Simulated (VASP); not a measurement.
# Ge (a cell with a defect) in VASP: settings compared

Aim: see how the results for Ge (a cell with a defect) move with the level of theory and the settings. Levels: PBE, LDA, PBEsol. Tasks: single point.

Everything below comes from runs of VASP 6.6.1. Logs are shortened: lines on timing, memory, paths and dates and some standing lists are left out, and cuts for length are marked.

### 1 The cell of the first run

The cell holds a defect, 31 atoms: a = 9.824 Å, b = 9.824 Å, c = 9.824 Å, α = 109.47°, β = 109.47°, γ = 109.47°.

### 2 Single point, PBE

INCAR reads:

```
SYSTEM = Ge
PREC = Accurate ; ENCUT = 410
EDIFF = 1E-6 ; ISMEAR = -1
SIGMA = 0.01 ; LREAL = Auto
LASPH = .TRUE. ; NELM = 120
ALGO = Normal ; ISIF = 2
LWAVE = .FALSE. ; LCHARG = .FALSE.
GGA = PE ; NBANDS = 238
GGA_COMPAT = .FALSE.
```

KPOINTS reads:

```
Automatic mesh
0
Gamma
  1 1 1
  0.25 0.25 0.25
```

POSCAR reads:

```
Ge
1.0
   -5.6721686400      5.6721686400      5.6721686400
    5.6721686400     -5.6721686400      5.6721686400
    5.6721686400      5.6721686400     -5.6721686400
Ge
31
Direct
   -0.0039491068     -0.0036119342     -0.0032057404
    0.0143817127      0.2633935263      0.7719491923
   -0.0055784660      0.4924684327      0.4911994295
    0.0120028166      0.7328545330      0.2438854674
    0.2491397188     -0.0017517991      0.7439368023
    0.2434464819      0.2434177451      0.4911743950
    0.4779617236      0.7269766225      0.4490496778
    0.2550229184      0.7515563747     -0.0048897524
    0.5039306271      0.0001525871      0.4928987795
    0.4838294089      0.2610098701      0.2438966624
    0.5025515250      0.5040437232     -0.0048826122
    0.4862938983      0.7352998059      0.7158966451
    0.7494488034     -0.0015312485      0.2442308380
    0.7473711148      0.2450519525     -0.0032211666
    0.7492280765      0.4981490642      0.7439321303
    0.7511447156      0.7529376806      0.4928901409
    0.0016989093      0.0025041569      0.7505817916
    0.0015440303      0.2505509075      0.5072488465
    0.0204696841      0.4741899740      0.2439433818
    0.0031578751      0.7457745474     -0.0042946537
    0.2513833933     -0.0062768761      0.4921079885
    0.2251398153      0.2695216058      0.2439245177
    0.2734042477      0.5224094501      0.0387071531
    0.2469267204      0.7442470011      0.7373466421
    0.4972211122      0.0092813707      0.2440527756
    0.4967632627      0.2521809718     -0.0042759660
    0.4952182628      0.4959176425      0.7373361523
    0.7379992144     -0.0129934430     -0.0191665670
    0.7534930238      0.2507156593      0.7505723596
    0.7447087293      0.5003928268      0.4921071952
    0.7602729703      0.7462471179      0.2440544504
```

Potentials or basis: VASP PAW PBE potentials, release 64 (Ge_d).

Launch:

```sh
$ cat potpaw_PBE.64/Ge_d/POTCAR > POTCAR
$ mpirun -np 1 vasp_std > vasp.out
```

OUTCAR:

```text
SYSTEM = Ge
   PREC = Accurate
   ENCUT = 410
   EDIFF = 1E-6
   ISMEAR = -1
   LREAL = Auto
   LASPH = .TRUE.
   NELM = 120
   ISIF = 2
   GGA = PE

 ion  position               nearest neighbor table
   1  0.996  0.996  0.997-  28 2.46  17 2.46  22 2.48  20 2.48
   2  0.014  0.263  0.772-  29 2.46  17 2.46  18 2.52  23 2.57
   3  0.994  0.492  0.491-  18 2.46  24 2.46  19 2.48  30 2.48
   4  0.012  0.733  0.244-  21 2.46  20 2.46  31 2.52  19 2.57
   5  0.249  0.998  0.744-  24 2.47  21 2.47  17 2.47  26 2.47
   6  0.243  0.243  0.491-  18 2.46  27 2.46  22 2.48  21 2.48
   7  0.478  0.727  0.449-   9 2.48  16 2.48  12 2.57
   8  0.255  0.752  0.995-  25 2.46  20 2.46  23 2.48  24 2.48
   9  0.504  0.000  0.493-  25 2.46  21 2.46   7 2.48  29 2.48
  10  0.484  0.261  0.244-  30 2.46  26 2.46  25 2.52  22 2.57
  11  0.503  0.504  0.995-  31 2.46  26 2.46  23 2.48  27 2.48
  12  0.486  0.735  0.716-  24 2.46  27 2.46  28 2.52   7 2.57
  13  0.749  0.998  0.244-  18 2.51  31 2.51  25 2.51  28 2.51
  14  0.747  0.245  0.997-  28 2.46  29 2.46  19 2.48  26 2.48
  15  0.749  0.498  0.744-  27 2.47  29 2.47  30 2.47  20 2.47
  16  0.751  0.753  0.493-  31 2.46  30 2.46   7 2.48  17 2.48
  17  0.002  0.003  0.751-   2 2.46   1 2.46   5 2.47  16 2.48
  18  0.002  0.251  0.507-   6 2.46   3 2.46  13 2.51   2 2.52
  19  0.020  0.474  0.244-  14 2.48   3 2.48   4 2.57
  20  0.003  0.746  0.996-   4 2.46   8 2.46  15 2.47   1 2.48
  21  0.251  0.994  0.492-   4 2.46   9 2.46   5 2.47   6 2.48
  22  0.225  0.270  0.244-   1 2.48   6 2.48  10 2.57
  23  0.273  0.522  0.039-  11 2.48   8 2.48   2 2.57
  24  0.247  0.744  0.737-  12 2.46   3 2.46   5 2.47   8 2.48
  25  0.497  0.009  0.244-   8 2.46   9 2.46  13 2.51  10 2.52
  26  0.497  0.252  0.996-  10 2.46  11 2.46   5 2.47  14 2.48
  27  0.495  0.496  0.737-  12 2.46   6 2.46  15 2.47  11 2.48
  28  0.738  0.987  0.981-   1 2.46  14 2.46  13 2.51  12 2.52
  29  0.753  0.251  0.751-   2 2.46  14 2.46  15 2.47   9 2.48
  30  0.745  0.500  0.492-  10 2.46  16 2.46  15 2.47   3 2.48
  31  0.760  0.746  0.244-  11 2.46  16 2.46  13 2.51   4 2.52

  LATTYP: Found a body centered cubic cell.
 ALAT       =    11.3443372800

  Lattice vectors:

 A1 = (  -5.6721686400,   5.6721686400,   5.6721686400)
 A2 = (   5.6721686400,  -5.6721686400,   5.6721686400)
 A3 = (   5.6721686400,   5.6721686400,  -5.6721686400)

Analysis of symmetry for initial positions (statically):
=====================================================================
 Subroutine PRICEL returns:
 Original cell was already a primitive cell.

 Routine SETGRP: Setting up the symmetry group for a
 body centered cubic supercell.

[... 159 lines left out ...]
   ISYM   =      2    0-nonsym 1-usesym 2-fastsym
   POTIM  = 0.5000    time-step for ionic-motion
   TEBEG  =    0.0;   TEEND  =   0.0 temperature during run
   PSTRESS=    0.0 pullay stress
   NELECT =     434.0000    total number of electrons
   NUPDOWN=      -1.0000    fix difference up-down
   EMIN   =  10.00;   EMAX   =-10.00  energy-range for DOS
   EFERMI =   0.00;   METHOD = LEGACY
   ISMEAR =    -1;   SIGMA  =   0.01  broadening in eV -4-tet -1-fermi 0-gaus
   EFERMI_NEDOS =   21; number of points for ismear=-14 and -15
   IALGO  =     38    algorithm
   IMIX   =      4    mixing-type and parameters
     AMIX     =   0.40;   BMIX     =  1.00
     AMIX_MAG =   1.60;   BMIX_MAG =  1.00
  volume/ion in A,a.u.               =      23.55       158.91
  Fermi-wavevector in a.u.,A,eV,Ry     =   1.376583  2.601364 25.782763  1.894980
  Thomas-Fermi vector in A             =   2.501814
   LORBIT       =      0    0 simple, 1 ext, 2 COOP (PROOUT), +10 PAW based schemes
   GGA     = PE    functional components
   LHFCALC =     F    Hartree Fock is set to
   AEXX    =    0.0000 exact exchange contribution
   IVDW    =     0    specifies the selected vdW correction
   LEPSILON=     F    determine dielectric tensor
   LRPA    =     F    only Hartree local field effects (RPA)
 non-spin polarized calculation
  energy-cutoff  :      410.00
  volume of cell :      729.97
 maximum number of plane-waves:     13868
 NGX is ok and might be reduce to    64
   NGX = 33   NGY = 33   NGZ = 33

 number of electron     434.0000090 magnetization

 Free energy of the ion-electron system (eV)
  ---------------------------------------------------
  ext. energy  EPLUGINS =         0.00000000
  ---------------------------------------------------
  free energy    TOTEN  =      -134.28340519 eV

  energy without entropy =     -134.28340341  energy(sigma->0) =     -134.28340430

 E-fermi :   4.5634     XC(G=0):  -9.7472

 val. band max:        4.4367942412   @ k =   0.2500   0.2500   0.2500
 cond. band min:       4.6959160813   @ k =   0.2500   0.2500   0.2500
 fundamental gap:      0.2591218401
 Fermi energy:         4.5634086553

 k-point     1 :       0.2500    0.2500    0.2500
  band No.  band energies     occupation
      1     -20.1980      2.00000
      2     -20.1951      2.00000
      3     -20.1918      2.00000
      4     -20.1907      2.00000
      5     -20.1854      2.00000
      6     -20.1837      2.00000
[... 221 lines left out ...]
    228       6.1273      0.00000
    229       6.2327      0.00000
 [bands above 229 left out]

------------------------ aborting loop because EDIFF is reached ----------------------------------------

  FORCE on cell =-STRESS in cart. coord.  units (eV):
  Direction    XX          YY          ZZ          XY          YZ          ZX
  --------------------------------------------------------------------------------------
  -------------------------------------------------------------------------------------
  Total       -0.5951763     -0.5983539     13.4204620      0.0363997      0.0072623      0.0152907
  in kB       -1.3063178     -1.3132920     29.4557886      0.0798915      0.0159396      0.0335606
  external PRESSURE =       8.9453930 kB  Pullay stress =       0.0000000 kB

 VOLUME and BASIS-vectors are now :
 -----------------------------------------------------------------------------
  energy-cutoff  :      410.00
  volume of cell :      729.97
      direct lattice vectors                 reciprocal lattice vectors
    -5.672168640  5.672168640  5.672168640     0.000000000  0.088149706  0.088149706
     5.672168640 -5.672168640  5.672168640     0.088149706  0.000000000  0.088149706
     5.672168640  5.672168640 -5.672168640     0.088149706  0.088149706  0.000000000

 POSITION                                       TOTAL-FORCE (eV/Angst)
 -----------------------------------------------------------------------------------
      5.65590      5.65207      5.64746        -0.003185     -0.000367     -0.002200
      5.79106      2.96619     -2.80304         0.005534      0.004996      0.006545
     -0.06100      5.63333      5.64772        -0.002603      0.003226     -0.000372
      5.47215     -2.70543      2.84160         0.001573     -0.003431      0.000472
      8.46880     -0.02933      2.85566         0.000134      0.001829      0.004706
      2.78586      2.78619     -0.02445         0.003210     -0.003411     -0.000577
[... 23 lines left out ...]
      1.40551      4.17712      4.27111         0.004088     -0.000580      0.004511
      1.30476      1.46388      7.16092        -0.002691      0.006533     -0.004389
 -----------------------------------------------------------------------------------
    total drift:                               -0.000988     -0.012751     -0.008435

  FREE ENERGIE OF THE ION-ELECTRON SYSTEM (eV)
  ---------------------------------------------------
  free  energy   TOTEN  =      -134.2834051851 eV

  energy  without entropy=     -134.2834034087  energy(sigma->0) =     -134.28340430
```

OSZICAR:

```text
N       E                     dE             d eps       ncg     rms          rms(c)
DAV:   1     0.708251206765E+04    0.70825E+04   -0.15712E+05   508   0.446E+03
DAV:   2     0.152614211748E+04   -0.55564E+04   -0.54430E+04   476   0.112E+03
DAV:   3     0.986537149511E+02   -0.14275E+04   -0.13833E+04   500   0.299E+02
[... 11 lines left out ...]
DAV:  15    -0.134283402751E+03   -0.16399E-04   -0.16853E-04   512   0.118E-01    0.704E-03
DAV:  16    -0.134283402701E+03    0.49622E-07   -0.12844E-05   440   0.810E-02    0.338E-03
DAV:  17    -0.134283403900E+03   -0.11991E-05   -0.42938E-06   352   0.408E-02    0.129E-03
DAV:  18    -0.134283405126E+03   -0.12256E-05   -0.13237E-05   424   0.173E-02    0.172E-03
DAV:  19    -0.134283405185E+03   -0.59314E-07   -0.88884E-07   256   0.534E-03
   1 F= -.13428341E+03 E0= -.13428340E+03  d E =-.177643E-05
```

stdout:

```text
POSCAR found type information on POSCAR Ge
 POSCAR found :  1 types and      31 ions
 scaLAPACK will be used
 LDA part: xc-table for (Slater+PW92), standard interpolation
 POSCAR, INCAR and KPOINTS ok, starting setup
 FFT: planning ... GRIDC
 FFT: planning ... GRID_SOFT
 FFT: planning ... GRID
 WAVECAR not read
 entering main loop
```

Run time: 12 min. Hardware: 1 thread of Intel Xeon 8259CL, shared host; peak memory 0.69 GiB.

Results:

```
Free energy   : -134.2834 eV
Pressure      : 0.9 GPa
Largest force : 0.018 eV/Å
```

Forces in eV/Å, atoms in the order of the input:
```
Ge  -0.003  0.000 -0.002
Ge   0.006  0.005  0.007
Ge  -0.003  0.003  0.000
Ge   0.002 -0.003  0.000
Ge   0.000  0.002  0.005
Ge   0.003 -0.003 -0.001
Ge  -0.007 -0.007  0.015
Ge  -0.003  0.002  0.002
Ge  -0.003  0.001 -0.002
Ge  -0.004  0.001  0.000
Ge   0.001 -0.002  0.001
Ge   0.004  0.003  0.000
Ge  -0.004 -0.005  0.000
Ge   0.000 -0.003 -0.002
Ge   0.003 -0.001  0.005
Ge   0.001 -0.002 -0.004
Ge   0.002  0.002 -0.001
Ge  -0.001 -0.001  0.001
Ge   0.000  0.004 -0.003
Ge  -0.004  0.006 -0.001
Ge   0.001  0.003  0.004
Ge   0.003  0.003 -0.002
Ge  -0.003 -0.004 -0.016
Ge  -0.001 -0.005 -0.005
Ge   0.006 -0.002 -0.004
Ge   0.006 -0.004 -0.001
Ge  -0.005 -0.002 -0.005
Ge   0.000 -0.001  0.007
Ge   0.002  0.003  0.000
Ge   0.004 -0.001  0.005
Ge  -0.003  0.007 -0.004
```

Caveat: the k points lie up to 0.78 Å⁻¹ apart.

### 3 Single point, LDA

INCAR reads:

```
PREC     = Accurate       # precision mode
ENCUT    = 410            # plane-wave cutoff, eV
EDIFF    = 1E-6           # SCF threshold, eV
ISMEAR   = -1             # smearing method
SIGMA    = 0.01           # smearing width, eV
LREAL    = Auto         
LASPH    = T              # aspherical terms in the spheres
NELM     = 120            # most SCF steps
ALGO     = Normal         # electronic algorithm
ISIF     = 2              # what is computed and relaxed
LWAVE    = F              # write WAVECAR
LCHARG   = F              # write CHGCAR
NBANDS   = 238            # bands
GGA_COMPAT= F
```

KPOINTS is that of step 2.

POSCAR reads:

```
Ge
1.0
   -5.6721686400      5.6721686400      5.6721686400
    5.6721686400     -5.6721686400      5.6721686400
    5.6721686400      5.6721686400     -5.6721686400
Ge
31
Direct
   -0.0045781300     -0.0028126200     -0.0067200900
    0.0110499600      0.2608541800      0.7634775200
   -0.0114265100      0.5020239000      0.5001689000
    0.0043968500      0.7475679100      0.2520923300
    0.2525981600     -0.0042597100      0.7484733400
    0.2518899300      0.2387029800      0.5001815400
    0.2711688000      0.5211833500      0.2958917500
    0.2539381800      0.7521078600      0.0069159300
    0.5240445400     -0.0207548200      0.5002793500
    0.4975522400      0.2544349800      0.2520248400
    0.5022083700      0.5040954700      0.0071362600
    0.4756138900      0.7254828000      0.7048496300
    0.7477491100     -0.0023958000      0.2370542500
    0.7472961800      0.2453136100     -0.0064811600
    0.7458049500      0.5025974800      0.7482667100
    0.7281496800      0.7743590700      0.5002241800
    0.0019665100      0.0027824400      0.7471913300
   -0.0001632600      0.2499516500      0.5002280100
   -0.0021842800      0.4949292700      0.2512648700
   -0.0001235600      0.7498860100      0.0002636200
    0.2653775800     -0.0129660500      0.5002891600
    0.2449286500      0.2477166600      0.2512466300
    0.2626743500      0.5127127700      0.0286127000
    0.2467306300      0.7438339300      0.7490872300
    0.5057410300      0.0046933700      0.2528910100
    0.4999645200      0.2499150900      0.0001946900
    0.4939681100      0.4965388700      0.7491639400
    0.7344208200     -0.0157284800     -0.0280756000
    0.7531762300      0.2520760200      0.7476004200
    0.7370012500      0.5155458800      0.5001117700
    0.7549147200      0.7557499500      0.2531837100
```

Potentials or basis: VASP PAW LDA potentials, release 64 (Ge_d).

Launch:

```sh
$ cat potpaw_LDA.64/Ge_d/POTCAR > POTCAR
$ mpirun -np 1 vasp_std > vasp.out
```

Wall time 9.1 min (1 thread of Intel Xeon 8259CL, shared host); peak memory 0.54 GiB.

The run converged. Its results:

* Free energy: -154.6729 eV
* Pressure: -3.5 GPa
* Largest force: 0.228 eV/Å

Forces in eV/Å, atoms in the order of the input:
```
Ge  -0.011 -0.013 -0.014
Ge  -0.020 -0.021 -0.044
Ge  -0.024  0.024  0.051
Ge  -0.016  0.016  0.008
Ge  -0.017  0.013  0.012
Ge   0.020 -0.020  0.050
Ge  -0.130 -0.127 -0.128
Ge   0.013  0.015 -0.012
Ge   0.123 -0.124  0.128
Ge   0.014 -0.011  0.009
Ge   0.011  0.014 -0.009
Ge   0.127  0.127 -0.126
Ge   0.019  0.020 -0.043
Ge  -0.013 -0.015 -0.010
Ge   0.014 -0.012  0.005
Ge  -0.133  0.132  0.130
Ge   0.048 -0.020 -0.011
Ge   0.000  0.001 -0.005
Ge   0.046  0.016  0.010
Ge  -0.001 -0.002  0.003
Ge   0.035 -0.037 -0.064
Ge   0.016  0.042  0.011
Ge  -0.035 -0.032  0.059
Ge  -0.013 -0.044  0.008
Ge  -0.044  0.015 -0.005
Ge   0.002  0.000 -0.004
Ge  -0.040 -0.018  0.010
Ge   0.033  0.032  0.060
Ge  -0.017  0.044 -0.007
Ge  -0.031  0.032 -0.062
Ge   0.022 -0.046 -0.011
```

Stress tensor (GPa, compression positive):
```
-4.57  0.00 -0.01
 0.00 -4.57  0.01
-0.01  0.01 -1.50
```

Levels at points of the mesh, in eV from the Fermi level:
```
           k point  band 214  band 215  band 216  band 217  band 218  band 219  band 220  band 221
(0.25, 0.25, 0.25)     -0.61     -0.61     -0.55     -0.11      0.12      0.12      0.68      0.88
```

Caveat: the k points lie up to 0.78 Å⁻¹ apart.

(Continued in part 2 of 2.)
